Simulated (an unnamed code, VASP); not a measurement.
# Cross-check of Si4Rh3 (Pnma) between VASP and the unnamed code, part 2 of 3

One calculation is typed for both programs; each brings its own data sets. How far apart do they land? Of the first pair: The structure shown is the start of the unnamed-code relaxation below; VASP solves that cell, so the two are compared at the walk's first step.

VASP 6.6.1 and the unnamed code.

So far: Starting point; the unnamed code: relaxation, PBEsol.

**3. VASP: single point, PBEsol, start cell, pair 1**

Level of this step: PBEsol; plane waves and PAW (Si, Rh_pv) (VASP).

The same cell, functional, mesh and smearing now go to VASP, with its own data sets.

Lines of VASP's logs that name or quote its potential files are left out.

INCAR

```
SYSTEM = Si4Rh3
PREC = Accurate
ENCUT = 400
EDIFF = 1E-06
NELM = 120
ISMEAR = -1
SIGMA = 0.05
LREAL = .FALSE.
ALGO = Normal
GGA = PS
NBANDS = 144
LASPH = .TRUE.
LORBIT = 11
LWAVE = .FALSE.
LCHARG = .FALSE.
ISIF = 2
GGA_COMPAT = .FALSE.
KPAR = 4
```

POSCAR

```
Si4Rh3
1.0
   18.8317260000      0.0000000000      0.0000000000
    0.0000000000      3.6224200000      0.0000000000
    0.0000000000      0.0000000000      5.8280870000
Si Rh
16 12
Direct
    0.1432067353      0.2500000000      0.3867884951
    0.8567932647      0.7500000000      0.6132116765
    0.3567932647      0.7500000000      0.8867885809
    0.6432067353      0.2500000000      0.1132115907
    0.2317310161      0.7500000000      0.2213549660
    0.7682689839      0.2500000000      0.7786450340
    0.2682689839      0.2500000000      0.7213550518
    0.7317310161      0.7500000000      0.2786451197
    0.4096565551      0.2500000000      0.4285876309
    0.5903434449      0.7500000000      0.5714123691
    0.0903434449      0.7500000000      0.9285877167
    0.9096565551      0.2500000000      0.0714122833
    0.0494230853      0.7500000000      0.4801755705
    0.9505769678      0.2500000000      0.5198246011
    0.4505769678      0.2500000000      0.9801754847
    0.5494230853      0.7500000000      0.0198245153
    0.0320389645      0.2500000000      0.1893741463
    0.9679610355      0.7500000000      0.8106260253
    0.4679610355      0.7500000000      0.6893742321
    0.5320389645      0.2500000000      0.3106259395
    0.1762555912      0.2500000000      0.0035200230
    0.8237444619      0.7500000000      0.9964799770
    0.3237444088      0.7500000000      0.5035201087
    0.6762555912      0.2500000000      0.4964798913
    0.3256733876      0.2500000000      0.1134197207
    0.6743266124      0.7500000000      0.8865804508
    0.1743266124      0.7500000000      0.6134196350
    0.8256733876      0.2500000000      0.3865803650
```

KPOINTS

```
Automatic mesh
0
Gamma
2 11 7
0 0 0
```

PAW data sets: Si and Rh_pv (PBE family, release 64).

Command:

```sh
$ mpirun -np 4 vasp_std
```

Numbers of over 12 decimals in the logs are rounded to 6 here.

What it wrote:

```text
[banner, memory and clock lines left out]
running    4 mpi-ranks, on    1 nodes
 distrk:  each k-point on    1 cores,    4 groups
 distr:  one band on    1 cores,    1 groups

 POSCAR found type information on POSCAR SiRh
 POSCAR found :  2 types and      28 ions
|                                                                             |
|               ----> ADVICE to this user running VASP <----                  |
|                                                                             |
|     You have a (more or less) 'large supercell' and for larger cells it     |
|     might be more efficient to use real-space projection operators.         |
|     Therefore, try LREAL= Auto in the INCAR file.                           |
|     Mind: For very accurate calculation, you might also keep the            |
|     reciprocal projection scheme (i.e. LREAL=.FALSE.).                      |
|                                                                             |

|                                                                             |
|               ----> ADVICE to this user running VASP <----                  |
|                                                                             |
|     You enforced a specific xc type in the INCAR file but a different       |
|     [... a line on the potential file left out ...]
|     I HOPE YOU KNOW WHAT YOU ARE DOING!                                     |
|                                                                             |

 LDA part: xc-table for (Slater+PW92), standard interpolation
 POSCAR, INCAR and KPOINTS ok, starting setup
 FFT: planning ... GRIDC
 FFT: planning ... GRID_SOFT
 FFT: planning ... GRID
 WAVECAR not read
 entering main loop
       N       E                     dE             d eps       ncg     rms          rms(c)
DAV:   1     0.222172505636E+04    0.22217E+04   -0.11942E+05 16328   0.142E+03
DAV:   2    -0.772024340396E+02   -0.22989E+04   -0.22073E+04 15184   0.435E+02
DAV:   3    -0.216859484392E+03   -0.13966E+03   -0.13616E+03 16680   0.100E+02
DAV:   4    -0.220358143382E+03   -0.34987E+01   -0.34749E+01 16096   0.150E+01
DAV:   5    -0.220425299894E+03   -0.67157E-01   -0.67028E-01 15872   0.219E+00    0.465E+01
DAV:   6    -0.214537665042E+03    0.58876E+01   -0.72747E+01 15232   0.302E+01    0.135E+01
DAV:   7    -0.212710031739E+03    0.18276E+01   -0.25219E+01 15136   0.198E+01    0.142E+01
DAV:   8    -0.211909447509E+03    0.80058E+00   -0.42855E+00 15520   0.104E+01    0.536E+00
DAV:   9    -0.211586403970E+03    0.32304E+00   -0.13437E+00 15744   0.655E+00    0.139E+00
DAV:  10    -0.211584237545E+03    0.21664E-02   -0.12973E-01 15264   0.157E+00    0.840E-01
DAV:  11    -0.211583513345E+03    0.72420E-03   -0.13123E-02 16000   0.654E-01    0.592E-01
DAV:  12    -0.211583919594E+03   -0.40625E-03   -0.99596E-03 16056   0.640E-01    0.314E-01
DAV:  13    -0.211582639355E+03    0.12802E-02   -0.47213E-03 15896   0.482E-01    0.865E-02
DAV:  14    -0.211582578159E+03    0.61196E-04   -0.69671E-04 15224   0.100E-01    0.254E-02
DAV:  15    -0.211582575886E+03    0.22728E-05   -0.50004E-05 16424   0.278E-02    0.138E-02
DAV:  16    -0.211582574847E+03    0.10392E-05   -0.56046E-06 14104   0.138E-02    0.610E-03
DAV:  17    -0.211582573748E+03    0.10985E-05   -0.11074E-06  8088   0.741E-03    0.160E-03
DAV:  18    -0.211582573747E+03    0.16553E-08   -0.36044E-07  8040   0.174E-03
   1 F= -.21158257E+03 E0= -.21156373E+03  d E =-.376793E-01
```

Parts of OUTCAR (step 3):

```text
ion  position               nearest neighbor table
   1  0.143  0.250  0.387-  27 2.32  27 2.32  21 2.32  17 2.39  13 2.59  13 2.59   5 2.64   5 2.64
                             7 3.06
   2  0.857  0.750  0.613-  28 2.32  28 2.32  22 2.32  18 2.39  14 2.59  14 2.59   6 2.64   6 2.64
                             8 3.06
   3  0.357  0.750  0.887-  25 2.32  25 2.32  23 2.32  19 2.39  15 2.59  15 2.59   7 2.64   7 2.64
                             5 3.06
   4  0.643  0.250  0.113-  26 2.32  26 2.32  24 2.32  20 2.39  16 2.59  16 2.59   8 2.64   8 2.64
                             6 3.06
   5  0.232  0.750  0.221-  23 2.39  21 2.45  21 2.45  27 2.53  25 2.61  25 2.61   1 2.64   1 2.64
                             3 3.06
   6  0.768  0.250  0.779-  24 2.39  22 2.45  22 2.45  28 2.53  26 2.61  26 2.61   2 2.64   2 2.64
                             4 3.06
   7  0.268  0.250  0.721-  21 2.39  23 2.45  23 2.45  25 2.53  27 2.61  27 2.61   3 2.64   3 2.64
                             1 3.06
   8  0.732  0.750  0.279-  22 2.39  24 2.45  24 2.45  26 2.53  28 2.61  28 2.61   4 2.64   4 2.64
                             2 3.06
   9  0.410  0.250  0.429-  20 2.41  25 2.42  23 2.47  23 2.47  19 2.61  19 2.61  15 2.72
  10  0.590  0.750  0.571-  19 2.41  26 2.42  24 2.47  24 2.47  20 2.61  20 2.61  16 2.72
  11  0.090  0.750  0.929-  18 2.41  27 2.42  21 2.47  21 2.47  17 2.61  17 2.61  13 2.72
  12  0.910  0.250  0.071-  17 2.41  28 2.42  22 2.47  22 2.47  18 2.61  18 2.61  14 2.72
  13  0.049  0.750  0.480-  18 2.46  27 2.48  17 2.50  17 2.50   1 2.59   1 2.59  14 2.61  14 2.61
                            11 2.72
  14  0.951  0.250  0.520-  17 2.46  28 2.48  18 2.50  18 2.50   2 2.59   2 2.59  13 2.61  13 2.61
                            12 2.72
  15  0.451  0.250  0.980-  20 2.46  25 2.48  19 2.50  19 2.50   3 2.59   3 2.59  16 2.61  16 2.61
                             9 2.72
  16  0.549  0.750  0.020-  19 2.46  26 2.48  20 2.50  20 2.50   4 2.59   4 2.59  15 2.61  15 2.61
                            10 2.72
  17  0.032  0.250  0.189-   1 2.39  12 2.41  14 2.46  13 2.50  13 2.50  11 2.61  11 2.61  21 2.92
                            18 3.10  18 3.10
  18  0.968  0.750  0.811-   2 2.39  11 2.41  13 2.46  14 2.50  14 2.50  12 2.61  12 2.61  22 2.92
                            17 3.10  17 3.10
  19  0.468  0.750  0.689-   3 2.39  10 2.41  16 2.46  15 2.50  15 2.50   9 2.61   9 2.61  23 2.92
                            20 3.10  20 3.10
  20  0.532  0.250  0.311-   4 2.39   9 2.41  15 2.46  16 2.50  16 2.50  10 2.61  10 2.61  24 2.92
                            19 3.10  19 3.10
  21  0.176  0.250  0.004-   1 2.32   7 2.39   5 2.45   5 2.45  11 2.47  11 2.47  25 2.89  27 2.91
                            27 2.91  17 2.92
  22  0.824  0.750  0.996-   2 2.32   8 2.39   6 2.45   6 2.45  12 2.47  12 2.47  26 2.89  28 2.91
                            28 2.91  18 2.92
  23  0.324  0.750  0.504-   3 2.32   5 2.39   7 2.45   7 2.45   9 2.47   9 2.47  27 2.89  25 2.91
                            25 2.91  19 2.92
  24  0.676  0.250  0.496-   4 2.32   6 2.39   8 2.45   8 2.45  10 2.47  10 2.47  28 2.89  26 2.91
                            26 2.91  20 2.92
  25  0.326  0.250  0.113-   3 2.32   3 2.32   9 2.42  15 2.48   7 2.53   5 2.61   5 2.61  21 2.89
                            23 2.91  23 2.91
  26  0.674  0.750  0.887-   4 2.32   4 2.32  10 2.42  16 2.48   8 2.53   6 2.61   6 2.61  22 2.89
                            24 2.91  24 2.91
  27  0.174  0.750  0.613-   1 2.32   1 2.32  11 2.42  13 2.48   5 2.53   7 2.61   7 2.61  23 2.89
                            21 2.91  21 2.91
  28  0.826  0.250  0.387-   2 2.32   2 2.32  12 2.42  14 2.48   6 2.53   8 2.61   8 2.61  24 2.89
                            22 2.91  22 2.91

  LATTYP: Found a simple orthorhombic cell.
 ALAT       =     3.6224200000
 B/A-ratio  =     1.6088932261
 C/A-ratio  =     5.1986589076

 Subroutine GETGRP returns: Found  8 space group operations
 (whereof  2 operations were pure point group operations)

The static configuration has the point symmetry S_2 .
 The point group associated with its full space group is D_2h.

 Found     48 irreducible k-points:

   k-points           NKPTS =     48   k-points in BZ     NKDIM =     48   number of bands    NBANDS=    144

   dimension x,y,z NGX =   126 NGY =   24 NGZ =   40
   dimension x,y,z NGXF=   252 NGYF=   48 NGZF=   80

   ENCUT  =  400.0 eV  29.40 Ry    5.42 a.u.  30.71  5.91  9.50*2*pi/ulx,y,z

   NELECT =     244.0000    total number of electrons

 k-points in reciprocal lattice and weights: Automatic mesh
   0.00000000  0.00000000  0.00000000       0.006
   0.50000000  0.00000000  0.00000000       0.006
   0.00000000  0.09090909  0.00000000       0.013
   0.50000000  0.09090909  0.00000000       0.013
   0.00000000  0.18181818  0.00000000       0.013
   0.50000000  0.18181818  0.00000000       0.013
   0.00000000  0.27272727  0.00000000       0.013
   0.50000000  0.27272727  0.00000000       0.013
[...]
0.00000000  0.45454545  0.42857143       0.026
   0.50000000  0.45454545  0.42857143       0.026

 average (electrostatic) potential at core
       1 -78.8928       2 -78.8928       3 -78.8928       4 -78.8928       5 -78.8433
       6 -78.8432       7 -78.8433       8 -78.8433       9 -78.8222      10 -78.8223
      11 -78.8223      12 -78.8223      13 -79.3079      14 -79.3079      15 -79.3079
      16 -79.3079      17 -72.0406      18 -72.0406      19 -72.0406      20 -72.0406
      21 -71.8847      22 -71.8847      23 -71.8847      24 -71.8847      25 -72.0237
      26 -72.0236      27 -72.0237      28 -72.0237

 E-fermi :  10.7583

 k-point     1 :       0.0000    0.0000    0.0000
  band No.  band energies     occupation
    ...
    118       9.7458      2.00000
    119       9.8835      2.00000
    120      10.2432      1.99993
    121      10.2538      1.99992
    122      10.7943      0.65538
    123      11.2980      0.00004
    124      11.6144      0.00000
    125      11.7224      0.00000
    126      12.0176      0.00000
    127      12.1943      0.00000
    ...

 k-point     2 :       0.5000    0.0000    0.0000
  band No.  band energies     occupation
    ...
    116       9.1711      2.00000
    117       9.5183      2.00000
    118       9.5183      2.00000
    119       9.8314      2.00000
    120       9.8314      2.00000
    121      10.9807      0.02314
    122      10.9807      0.02314
    123      11.0497      0.00587
    124      11.0497      0.00587
    125      11.9572      0.00000
    ...

 k-point     3 :       0.0000    0.0909    0.0000
  band No.  band energies     occupation
    ...
    117       9.4766      2.00000
    118       9.7700      2.00000
    119       9.7960      2.00000
    120      10.1158      1.99999
    121      10.2812      1.99986
    122      10.8307      0.38072
    123      11.2876      0.00005
    124      11.3684      0.00001
    125      11.6024      0.00000
    126      11.7087      0.00000
    ...

  Total       -6.0099573     -5.2051845     -6.3667339      0.0000000      0.0000000      0.0000000
  in kB      -24.2196024    -20.9764386    -25.6573813      0.0000000      0.0000000      0.0000000
  external PRESSURE =     -23.6178074 kB  Pullay stress =       0.0000000 kB

  energy-cutoff  :      400.00
  volume of cell :      397.57
      direct lattice vectors                 reciprocal lattice vectors
    18.831726000  0.000000000  0.000000000     0.053101877  0.000000000  0.000000000
     0.000000000  3.622420000  0.000000000     0.000000000  0.276058546  0.000000000
     0.000000000  0.000000000  5.828087000     0.000000000  0.000000000  0.171582888

 POSITION                                       TOTAL-FORCE (eV/Angst)
 -----------------------------------------------------------------------------------
      2.69683      0.90560      2.25424         0.009059      0.000000      0.032107
     16.13490      2.71681      3.57385        -0.009059      0.000000     -0.032107
      6.71903      2.71681      5.16828        -0.009059      0.000000      0.032107
     12.11269      0.90560      0.65981         0.009059      0.000000     -0.032107
      4.36390      2.71681      1.29008         0.058700      0.000000     -0.086383
     14.46783      0.90560      4.53801        -0.058700      0.000000      0.086383
      5.05197      0.90560      4.20412        -0.058700      0.000000     -0.086383
     13.77976      2.71681      1.62397         0.058700      0.000000      0.086383
      7.71454      0.90560      2.49785         0.008160      0.000000      0.144022
     11.11719      2.71681      3.33024        -0.008160      0.000000     -0.144022
      1.70132      2.71681      5.41189        -0.008160      0.000000      0.144022
     17.13040      0.90560      0.41620         0.008160      0.000000     -0.144022
      0.93072      2.71681      2.79851         0.007662      0.000000     -0.082573
     17.90100      0.90560      3.02958        -0.007662      0.000000      0.082573
      8.48514      0.90560      5.71255        -0.007662      0.000000     -0.082573
     10.34659      2.71681      0.11554         0.007662      0.000000      0.082573
      0.60335      0.90560      1.10369        -0.005703      0.000000     -0.171175
     18.22838      2.71681      4.72440         0.005703      0.000000      0.171175
      8.81251      2.71681      4.01773         0.005703      0.000000     -0.171175
     10.01921      0.90560      1.81035        -0.005703      0.000000      0.171175
      3.31920      0.90560      0.02052        -0.015690      0.000000     -0.116094
     15.51253      2.71681      5.80757         0.015690      0.000000      0.116094
      6.09667      2.71681      2.93456         0.015690      0.000000     -0.116094
     12.73506      0.90560      2.89353        -0.015690      0.000000      0.116094
      6.13299      0.90560      0.66102        -0.170897      0.000000      0.186448
     12.69873      2.71681      5.16707         0.170897      0.000000     -0.186448
      3.28287      2.71681      3.57506         0.170897      0.000000      0.186448
     15.54886      0.90560      2.25302        -0.170897      0.000000     -0.186448
 -----------------------------------------------------------------------------------
    total drift:                                0.004262     -0.000072     -0.003053

  FREE ENERGIE OF THE ION-ELECTRON SYSTEM (eV)
  ---------------------------------------------------
  free  energy   TOTEN  =      -211.5825737467 eV

  energy  without entropy=     -211.5448944547  energy(sigma->0) =     -211.56373410

 total charge
# of ion       s       p       d       tot
------------------------------------------
    1        0.746   0.898   0.000   1.645
    2        0.746   0.898   0.000   1.645
    3        0.746   0.898   0.000   1.645
    4        0.746   0.898   0.000   1.645
    5        0.747   0.838   0.000   1.586
    6        0.747   0.838   0.000   1.586
    7        0.747   0.838   0.000   1.586
    8        0.747   0.838   0.000   1.586
    9        0.760   0.817   0.000   1.577
   10        0.760   0.817   0.000   1.577
   11        0.760   0.817   0.000   1.577
   12        0.760   0.817   0.000   1.577
   13        0.716   0.848   0.000   1.564
   14        0.716   0.848   0.000   1.564
   15        0.716   0.848   0.000   1.564
   16        0.716   0.848   0.000   1.564
   17        0.384   6.349   7.268  14.001
   18        0.384   6.349   7.268  14.001
   19        0.384   6.349   7.268  14.001
   20        0.384   6.349   7.268  14.001
   21        0.402   6.378   7.321  14.101
   22        0.402   6.378   7.321  14.101
   23        0.402   6.378   7.321  14.101
   24        0.402   6.378   7.321  14.101
   25        0.411   6.386   7.316  14.114
   26        0.411   6.386   7.316  14.114
   27        0.411   6.386   7.316  14.114
   28        0.411   6.386   7.316  14.114
--------------------------------------------------
tot         16.670  90.061  87.621 194.352

[... 3 further parts left out ...]
```

The run ends at a pressure of -2.36 GPa, with forces up to 0.25 eV/Å.

**4. Differences**

Known differences besides the potentials themselves: the data sets hold 268 valence electrons in the unnamed code (on its default PAW (the set named soft_2) files) and 244 in VASP; the cutoff is 420 eV in the unnamed code and 400 eV in VASP; the unnamed code makes its cores anew for this functional, VASP keeps those of its PBE data sets. Total energies have different zeros and are not compared.

Forces on 7 of the 28 atoms, those with the largest forces and the largest differences (eV/Å; atoms numbered as in POSCAR):

```
atom        unnamed x, y, z           VASP x, y, z
Rh18    0.005, 0.000, 0.159    0.006, 0.000, 0.171
Rh19   0.005, 0.000, -0.159   0.006, 0.000, -0.171
Rh20   -0.005, 0.000, 0.159   -0.006, 0.000, 0.171
Rh25   -0.156, 0.000, 0.167   -0.171, 0.000, 0.186
Rh26   0.156, 0.000, -0.167   0.171, 0.000, -0.186
Rh27    0.156, 0.000, 0.167    0.171, 0.000, 0.186
Rh28  -0.156, 0.000, -0.167  -0.171, 0.000, -0.186
```

The forces differ by 7.5 meV/Å r.m.s., which is 8.9 % of the r.m.s. force of 0.084 eV/Å (both taken over all components).

**5. The unnamed code: relaxation, PBEsol**

This run makes the geometry at which the two programs are then compared. The cell compared in this pair holds 392.73 Å³, against 397.57 Å³ for the pair before.

The structure compared here is the end of the unnamed-code relaxation.

This is the run of step 2 again, met here at its other cell.

(Part 2 of 3 ends here.)

[Lines on the potential files, build, host, timing and source positions are cut from VASP's logs without a mark.]

[Logs are printed without paths, hosts, clocks, repeated set-up lines and the standing remarks that a program may print on its own settings, such as how far it seeks lower states.]

[Hosts, paths, dates, database ids (printed as entryN), source tags and the programs' standing remarks are cut or masked in the printed files.]

[VASP runs that did not converge can be left out without a line of their own.]
